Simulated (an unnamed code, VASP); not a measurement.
# YN in two plane-wave programs

One calculation is typed for both programs; each brings its own data sets and cutoff. How far apart do they land?

Calculated with the unnamed code; plane waves, with VASP 6.6.1 beside it; single point at PBEsol.

### Step 1. The structure

The structure is cubic, space group Fm-3m (No. 225). The conventional cell has a = 4.894 Å, b = 4.894 Å, c = 4.894 Å, α = 90.00°, β = 90.00°, γ = 90.00°. Y has 6 N at 2.45 Å nearest. Nearest to N lie 6 Y at 2.45 Å. Farther neighbours and most contacts between anions are not listed.

Coordinates:

```cif
data_structure
_symmetry_space_group_name_H-M 'P 1'
_symmetry_Int_Tables_number 1
_cell_length_a 3.4602
_cell_length_b 3.4602
_cell_length_c 3.4602
_cell_angle_alpha 60.000
_cell_angle_beta 60.000
_cell_angle_gamma 60.000
_cell_volume 29.30
loop_
_atom_site_label
_atom_site_type_symbol
_atom_site_fract_x
_atom_site_fract_y
_atom_site_fract_z
_atom_site_occupancy
Y1 Y 0.50000 0.50000 0.50000 1
N2 N 0.00000 0.00000 0.00000 1
```

### Step 2. The unnamed code: single point, PBEsol

The unnamed code runs on its default PAW (the set named soft_2) files.

A single point gives forces, pressure and levels at one fixed geometry, so differences don't come from the geometry; what else differs is listed under the comparison.

input.yaml

```yaml
crystal:
  lattice:
    - [0.0, 2.44675, 2.44675]
    - [2.44675, 0.0, 2.44675]
    - [2.44675, 2.44675, 0.0]
  atoms:
    - { symbol: "Y", position: [0.5, 0.5, 0.5] }
    - { symbol: "N", position: [0.0, 0.0, 0.0] }
hamiltonian:
  xc: pbesol
  pseudopotentials: { kind: paw }
kpoints:
  mp_grid: { grid: [8, 8, 8] }
scf:
  occupations: { method: gaussian, width: 0.05 }
  n_extra_bands: 4
output:
  forces: true
  stress: true
  eigenvalues: true
```

Launch:

```console
dft run input.yaml --threads 2 --pin off --max-ram 4608MiB --backend cpu --events-out ev --progress --plain --runs-dir out
```

Numbers of over 12 decimals in the logs are rounded to 6 here.

Output:

```text
scf.n_extra_bands = 4 over 8 filled bands (N_el = 16.0): the run solves 12 bands
Engine: dft, aarch64-unknown-linux-gnu
Pseudopotentials: kind: paw
Pseudopotential: Y, paw, valence charge 11, recommended cutoff 420 eV (normal), Y.paw
Pseudopotential: N, paw, valence charge 5, recommended cutoff 420 eV (normal), N.paw
Functional definition: PBEsol
  exchange = pbesol_x
  correlation = pbesol_c
Crystal: 2 atoms, lattice volume = 29.295 Å³
Basis set: ecut = 420 eV, 537 PW (Γ), exchange–correlation on 48×48×48 points (8 copies of the dense FFT grid, shifted against one another)
Bands: 12, of which v1, the nominal top of the filled ones, is band 8 counted from 1 (7 counted from 0)
Symmetry: 48 space group operations
Space group: Fm-3m (ITA 225), of the structure as read, at distance tolerance 3.1e-5 Å
k-points: 29 of 512
Non-local potential: Y, projectors of the file, l = 0: 3, l = 1: 2, l = 2: 2, l = 3: 1
Non-local potential: N, projectors of the file, l = 0: 2, l = 1: 2, l = 2: 1
PAW form: soft (Blöchl's): semilocal exchange-correlation on the pseudo side does not see the compensation charge
PAW frozen core: Y, regenerated for the run's functional, and the local potential with it (the file was generated under x = pbe(κ = 0.804, μ = 0.219515), c = pbe(β = 0.066725))
PAW frozen core: N, regenerated for the run's functional, and the local potential with it (the file was generated under x = pbe(κ = 0.804, μ = 0.219515), c = pbe(β = 0.066725))
PAW one-centre angular grid: Y, 590 points (default); XC on 64 Gauss nodes
PAW one-centre angular grid: N, 110 points (default); XC on 64 Gauss nodes
Initial density: superposition of atomic densities (neutral atoms: chi_scale 0, normalization atom), corrected by the library's trained network
Initial wavefunctions: pseudopotential atomic-orbital guess
Functional: x = pbesol(κ = 0.804, μ = 0.123457), c = pbesol(β = 0.046)
SCF iter   1: F=—  HF=-4177.245700 eV  |F-HF|=—  |Δ(HF+E_count)|=         —  Δρ=1.44e-2  dr2=7.23e-2  ethr=1.77e-3  ⟨swp⟩=5.4  Hψ=1823  notcnv=0
preconditioner: auto → none  [insulator: Δε(μ)=0.079 eV  Ē_g=16.869 eV  σ=0.050 eV  W_gap=0.74  n_scr=8 (ndim 8)  ℏωp=25.7 eV  f_vac=0.000  D(μ)=0.14/eV (n_scr^D=0)  ε∞_Penn≈3.3]
SCF iter   2: F=—  HF=-4177.232034 eV  |F-HF|=—  |Δ(HF+E_count)|=   1.37e-2  Δρ=2.84e-3  dr2=3.25e-3  ethr=4.52e-4  ⟨swp⟩=1.9  Hψ=629  notcnv=0
SCF iter   3: F=—  HF=-4177.231458 eV  |F-HF|=—  |Δ(HF+E_count)|=   5.76e-4  Δρ=5.69e-4  dr2=7.18e-5  ethr=2.03e-5  ⟨swp⟩=2.0  Hψ=416  notcnv=0
SCF iter   4: F=—  HF=-4177.231463 eV  |F-HF|=—  |Δ(HF+E_count)|=   5.02e-6  Δρ=9.71e-5  dr2=1.59e-6  ethr=4.49e-7  ⟨swp⟩=2.3  Hψ=467  notcnv=0
iter 5 did not close the SCF: its close was put off for the readings that it lacked (scf_convergence_deferred on its scf_iter line)
SCF iter   5: F=-4177.231464 eV  HF=-4177.231464 eV  |F-HF|=7.65e-10  |Δ(HF+E_count)|=   1.02e-6  Δρ=1.04e-5  dr2=3.06e-8  ethr=9.94e-9  ⟨swp⟩=2.6  Hψ=564  notcnv=0
SCF iter   6: F=-4177.231464 eV  HF=-4177.231464 eV  |F-HF|=9.46e-11  |Δ(HF+E_count)|=   8.72e-9  Δρ=7.33e-7  dr2=1.42e-10  ethr=1.91e-10  ⟨swp⟩=2.0  Hψ=1076  notcnv=0
SCF 1 converged in 6 iterations: F = -4177.231464 eV  dr2 = 1.42e-10
  greatest PAW one-centre occupation: 0.993 electrons in one spin orbital (limit 2), on the Y atom at site 0 (counted from 0), in its partial waves of l = 0
SCF converged after 6 iterations
Free energy (F): -4177.231464 eV
Harris-Foulkes:  -4177.231464 eV  (|F-HF|=9.46e-11)
Internal energy: -4177.231371 eV  (E = F + TS)
E sigma→0 (E₀):  -4177.231418 eV
Entropy (-TS):   -0.000093 eV (-0.046 meV/atom)
Fermi energy:    11.842743 eV
--- Per-component energies (eV) ---
  E_band       = -52.109419
  E_kinetic    = 436.088293
  E_local      = -605.540940  (includes V_loc(G=0)·N_el)
  E_nonlocal   = 96.425297
  E_hartree    = 185.405411
  E_xc         = -233.192410
  E_vxc        = -276.776107  (∫ρ·V_xc dr)
  E_paw        = -2895.352432  (= ΣΔE_a)
  E_vpaw       = -73.116883  (= ΣTr[D̂ρ^β])
  E_aug_tail   = 0.000093  (compensation charges beyond the density's cutoff)
  E_ewald      = -1161.241556
  E_core_change = 0.176872  (= ΣΔE_core)
  E_smearing   = -0.000093  (= −TS)
  E_closure    = 0.000000  (closes the sum)
  Σ components = -4177.231464   (vs F -4177.231464, Δ=0.00e0)
--- Forces (eV/Å), atoms counted from 1 ---
  atom   1  Y      0.00000000     0.00000000    -0.00000000
  atom   2  N     -0.00000000     0.00000000     0.00000000
  max |Σ_I F_I| component: 1.33e-29 eV/Å
--- Stress (GPa, compression-positive) ---
       -3.686202       0.000000      -0.000000
        0.000000      -3.686202       0.000000
       -0.000000       0.000000      -3.686202
  P = ⅓ Tr σ = -3.6862 GPa (-36.862 kbar)
--- Band table (eV; the first three rows and the last of 29) ---
  k-point 0: bands = [... 4 lower, -1.0494, 11.7863, 11.7863, 11.7863, 14.8755, 14.8755, 14.8755, 15.8426]
  k-point 1: bands = [... 4 lower, -0.7823, 10.8646, 11.2819, 11.2819, 14.9833, 15.2535, 15.2535, 16.7083]
  k-point 2: bands = [... 4 lower, -0.1579, 9.3288, 10.4066, 10.4066, 15.3924, 16.2238, 16.2238, 18.2436]
  k-point 28: bands = [... 4 lower, -0.1227, 9.6207, 10.2203, 10.2203, 15.7438, 15.7438, 19.0821, 19.7191]
```

It took 0.98 s on 2 threads of Arm Neoverse N1, shared host; peak memory 0.26 GiB.

Reading the cycles: dr2 is the Hartree energy of the density residual (eV), the measure of convergence; HF is the Harris–Foulkes estimate of the energy, which meets the free energy F at convergence.

The run ends at a pressure of -3.69 GPa.

### Step 3. VASP: single point, PBEsol

The same cell, functional, mesh and smearing now go to VASP, with its own data sets and cutoff.

Lines of VASP's logs that name or quote its potential files are left out.

INCAR

```
SYSTEM = YN
PREC = Accurate
ENCUT = 520
EDIFF = 1E-05
NELM = 100
ISMEAR = 0
SIGMA = 0.05
LREAL = .FALSE.
ALGO = Normal
GGA = PS
NBANDS = 14
LASPH = .TRUE.
LORBIT = 11
LWAVE = .FALSE.
LCHARG = .FALSE.
KPAR = 4
```

POSCAR

```
YN
1.0
    0.0000000000      2.4467500000      2.4467500000
    2.4467500000      0.0000000000      2.4467500000
    2.4467500000      2.4467500000      0.0000000000
Y N
1 1
Direct
    0.5000000000      0.5000000000      0.5000000000
    0.0000000000      0.0000000000      0.0000000000
```

KPOINTS

```
Automatic mesh
0
Gamma
8 8 8
0 0 0
```

Potentials, in the order of the species: Y_sv and N (PBE family, release 64).

Launch:

```console
mpirun -np 4 vasp_std
```

Output:

```text
[banner, memory and clock lines left out]
running    4 mpi-ranks, on    1 nodes
 distrk:  each k-point on    1 cores,    4 groups
 distr:  one band on    1 cores,    1 groups

 POSCAR found type information on POSCAR Y N
 POSCAR found :  2 types and       2 ions
|                                                                             |
|               ----> ADVICE to this user running VASP <----                  |
|                                                                             |
|     You enforced a specific xc type in the INCAR file but a different       |
|     [... a line on the potential file left out ...]
|     I HOPE YOU KNOW WHAT YOU ARE DOING!                                     |
|                                                                             |

 LDA part: xc-table for (Slater+PW92), standard interpolation
 POSCAR, INCAR and KPOINTS ok, starting setup
 FFT: planning ... GRIDC
 FFT: planning ... GRID_SOFT
 FFT: planning ... GRID
 WAVECAR not read
 entering main loop
       N       E                     dE             d eps       ncg     rms          rms(c)
DAV:   1     0.517621754252E+02    0.51762E+02   -0.81453E+03   812   0.114E+03
DAV:   2    -0.187294620075E+02   -0.70492E+02   -0.64866E+02  1124   0.240E+02
DAV:   3    -0.223714708056E+02   -0.36420E+01   -0.36208E+01  1014   0.463E+01
DAV:   4    -0.225071761768E+02   -0.13571E+00   -0.13562E+00  1068   0.691E+00
DAV:   5    -0.225089744897E+02   -0.17983E-02   -0.17982E-02   984   0.716E-01    0.317E+01
DAV:   6    -0.193603385852E+02    0.31486E+01   -0.89922E+00   914   0.249E+01    0.335E+01
DAV:   7    -0.191612553287E+02    0.19908E+00   -0.85690E-01   978   0.685E+00    0.239E+01
DAV:   8    -0.191366141513E+02    0.24641E-01   -0.32031E-01  1040   0.470E+00    0.818E+00
DAV:   9    -0.191203701488E+02    0.16244E-01   -0.33342E-02   854   0.169E+00    0.112E+00
DAV:  10    -0.191207084600E+02   -0.33831E-03   -0.18195E-03  1076   0.364E-01    0.645E-01
DAV:  11    -0.191207608601E+02   -0.52400E-04   -0.21478E-04   878   0.139E-01    0.179E-01
DAV:  12    -0.191207539486E+02    0.69115E-05   -0.33379E-05   936   0.447E-02
   1 F= -.19120754E+02 E0= -.19120704E+02  d E =-.100889E-03
```

Parts of OUTCAR (step 3):

```text
ion  position               nearest neighbor table
   1  0.500  0.500  0.500-   2 2.45   2 2.45   2 2.45   2 2.45   2 2.45   2 2.45
   2  0.000  0.000  0.000-   1 2.45   1 2.45   1 2.45   1 2.45   1 2.45   1 2.45

  LATTYP: Found a face centered cubic cell.
 ALAT       =     4.8935000000

 Subroutine GETGRP returns: Found 48 space group operations
 (whereof 48 operations were pure point group operations)

The static configuration has the point symmetry O_h .

 Found     29 irreducible k-points:

   k-points           NKPTS =     29   k-points in BZ     NKDIM =     29   number of bands    NBANDS=     14

   dimension x,y,z NGX =    28 NGY =   28 NGZ =   28
   dimension x,y,z NGXF=    56 NGYF=   56 NGZF=   56

   ENCUT  =  520.0 eV  38.22 Ry    6.18 a.u.   6.43  6.43  6.43*2*pi/ulx,y,z

   NELECT =      16.0000    total number of electrons

 k-points in reciprocal lattice and weights: Automatic mesh
   0.00000000  0.00000000  0.00000000       0.002
   0.12500000  0.00000000  0.00000000       0.016
   0.25000000  0.00000000  0.00000000       0.016
   0.37500000  0.00000000  0.00000000       0.016
   0.50000000  0.00000000  0.00000000       0.008
   0.12500000  0.12500000  0.00000000       0.012
   0.25000000  0.12500000  0.00000000       0.047
   0.37500000  0.12500000  0.00000000       0.047
   0.50000000  0.12500000  0.00000000       0.047
[...]
-0.37500000  0.50000000  0.12500000       0.023
  -0.25000000  0.50000000  0.25000000       0.012

 average (electrostatic) potential at core
       1 -34.4458       2 -62.7993

 E-fermi :   4.0483

 k-point     1 :       0.0000    0.0000    0.0000
  band No.  band energies     occupation
    ...
      4     -16.3861      2.00000
      5      -8.8651      2.00000
      6       3.9938      1.87660
      7       3.9938      1.87660
      8       3.9938      1.87660
      9       7.0787      0.00000
     10       7.0787      0.00000
     11       7.0787      0.00000
     12       8.0375      0.00000
     13       9.0791      0.00000
    ...

 k-point     2 :       0.1250    0.0000    0.0000
  band No.  band energies     occupation
    ...
      4     -16.3988      2.00000
      5      -8.5948      2.00000
      6       3.0693      2.00000
      7       3.4900      2.00000
      8       3.4900      2.00000
      9       7.1858      0.00000
     10       7.4565      0.00000
     11       7.4565      0.00000
     12       8.9068      0.00000
     13       9.8457      0.00000
    ...

 k-point     3 :       0.2500    0.0000    0.0000
  band No.  band energies     occupation
    ...
      4     -16.4291      2.00000
      5      -7.9624      2.00000
      6       1.5288      2.00000
      7       2.6151      2.00000
      8       2.6151      2.00000
      9       7.5949      0.00000
     10       8.4267      0.00000
     11       8.4267      0.00000
     12      10.4482      0.00000
     13      11.5176      0.00000
    ...

  Total       -0.6948651     -0.6948651     -0.6948651     -0.0000000      0.0000000      0.0000000
  in kB      -38.0025118    -38.0025118    -38.0025118     -0.0000000      0.0000000      0.0000000
  external PRESSURE =     -38.0025118 kB  Pullay stress =       0.0000000 kB

  energy-cutoff  :      520.00
  volume of cell :       29.30
      direct lattice vectors                 reciprocal lattice vectors
     0.000000000  2.446750000  2.446750000    -0.204352713  0.204352713  0.204352713
     2.446750000  0.000000000  2.446750000     0.204352713 -0.204352713  0.204352713
     2.446750000  2.446750000  0.000000000     0.204352713  0.204352713 -0.204352713

 POSITION                                       TOTAL-FORCE (eV/Angst)
 -----------------------------------------------------------------------------------
      2.44675      2.44675      2.44675         0.000000     -0.000000      0.000000
      0.00000      0.00000      0.00000        -0.000000      0.000000     -0.000000
 -----------------------------------------------------------------------------------
    total drift:                                0.000000      0.000000      0.000000

  FREE ENERGIE OF THE ION-ELECTRON SYSTEM (eV)
  ---------------------------------------------------
  free  energy   TOTEN  =       -19.1207539486 eV

  energy  without entropy=      -19.1206530599  energy(sigma->0) =      -19.12070350

 total charge
# of ion       s       p       d       f       tot
--------------------------------------------------
    1        2.195   6.539   1.070   0.093   9.897
    2        1.238   2.395   0.000   0.000   3.633
--------------------------------------------------
tot          3.433   8.934   1.070   0.093  13.530

[... 3 further parts left out ...]
```

The run ends at a pressure of -3.80 GPa.

### Step 4. Comparison

Known differences besides the potentials themselves: the cutoff is 420 eV in the unnamed code and 520 eV in VASP; the unnamed code makes its cores anew for this functional, VASP keeps those of its PBE data sets. Total energies have different zeros and are not compared.

The two programs side by side:

| quantity | unnamed code | VASP | difference |
| --- | --- | --- | --- |
| pressure (GPa) | -3.69 | -3.80 | +0.11 |
| pressure without the unnamed code's Pulay correction (GPa) | -3.99 | -3.80 | -0.19 |
| gap on the k mesh (eV) | 0.113 | 0.109 | +0.004 |

A gap on the mesh is an upper bound, since the band edges may lie between its points. The unnamed code's pressure holds a Pulay correction of 0.30 GPa; VASP's holds none.

### Step 5. Other set-ups

Further runs change the set-up of one program: the unnamed code's method, potentials or start, or VASP's data sets, cutoff or form of LDA. The table gives the unnamed code less VASP for each quantity, since a change that brings one quantity closer may part another.

| run | pressure (GPa) | gap on the k mesh (eV) |
| --- | --- | --- |
| as above | 0.11 | 0.0039 |
| unnamed code's all-electron LAPW method | 0.15 | 0.0025 |

The further unnamed-code run took 6.5 s on 2 threads of Arm Neoverse N1, shared host.

### Step 6. Summary of results

| Quantity | Value |
| --- | --- |
| difference in gap on the k mesh (single point, PBEsol) | 0.0039 eV |

The difference in gap on the k mesh is 0.0039 eV (single point, PBEsol), within the 0.08 eV picked in this series as the mark of a large difference. Single point, PBEsol, the unnamed code's all-electron LAPW method: the difference in pressure goes from 0.11 to 0.15 GPa; the difference in gap on the k mesh goes from 0.0039 to 0.0025 eV. Such differences can come from data sets, numerical settings and the points named under the comparisons, not from the functional's error against experiment.

[Lines on the potential files, build, host, timing and source positions are cut from VASP's logs without a mark.]

[Logs are printed without paths, hosts, clocks, repeated set-up lines and the standing remarks that a program may print on its own settings, such as how far it seeks lower states.]

[Hosts, paths, dates, database ids (printed as entryN), source tags and the programs' standing remarks are cut or masked in the printed files.]
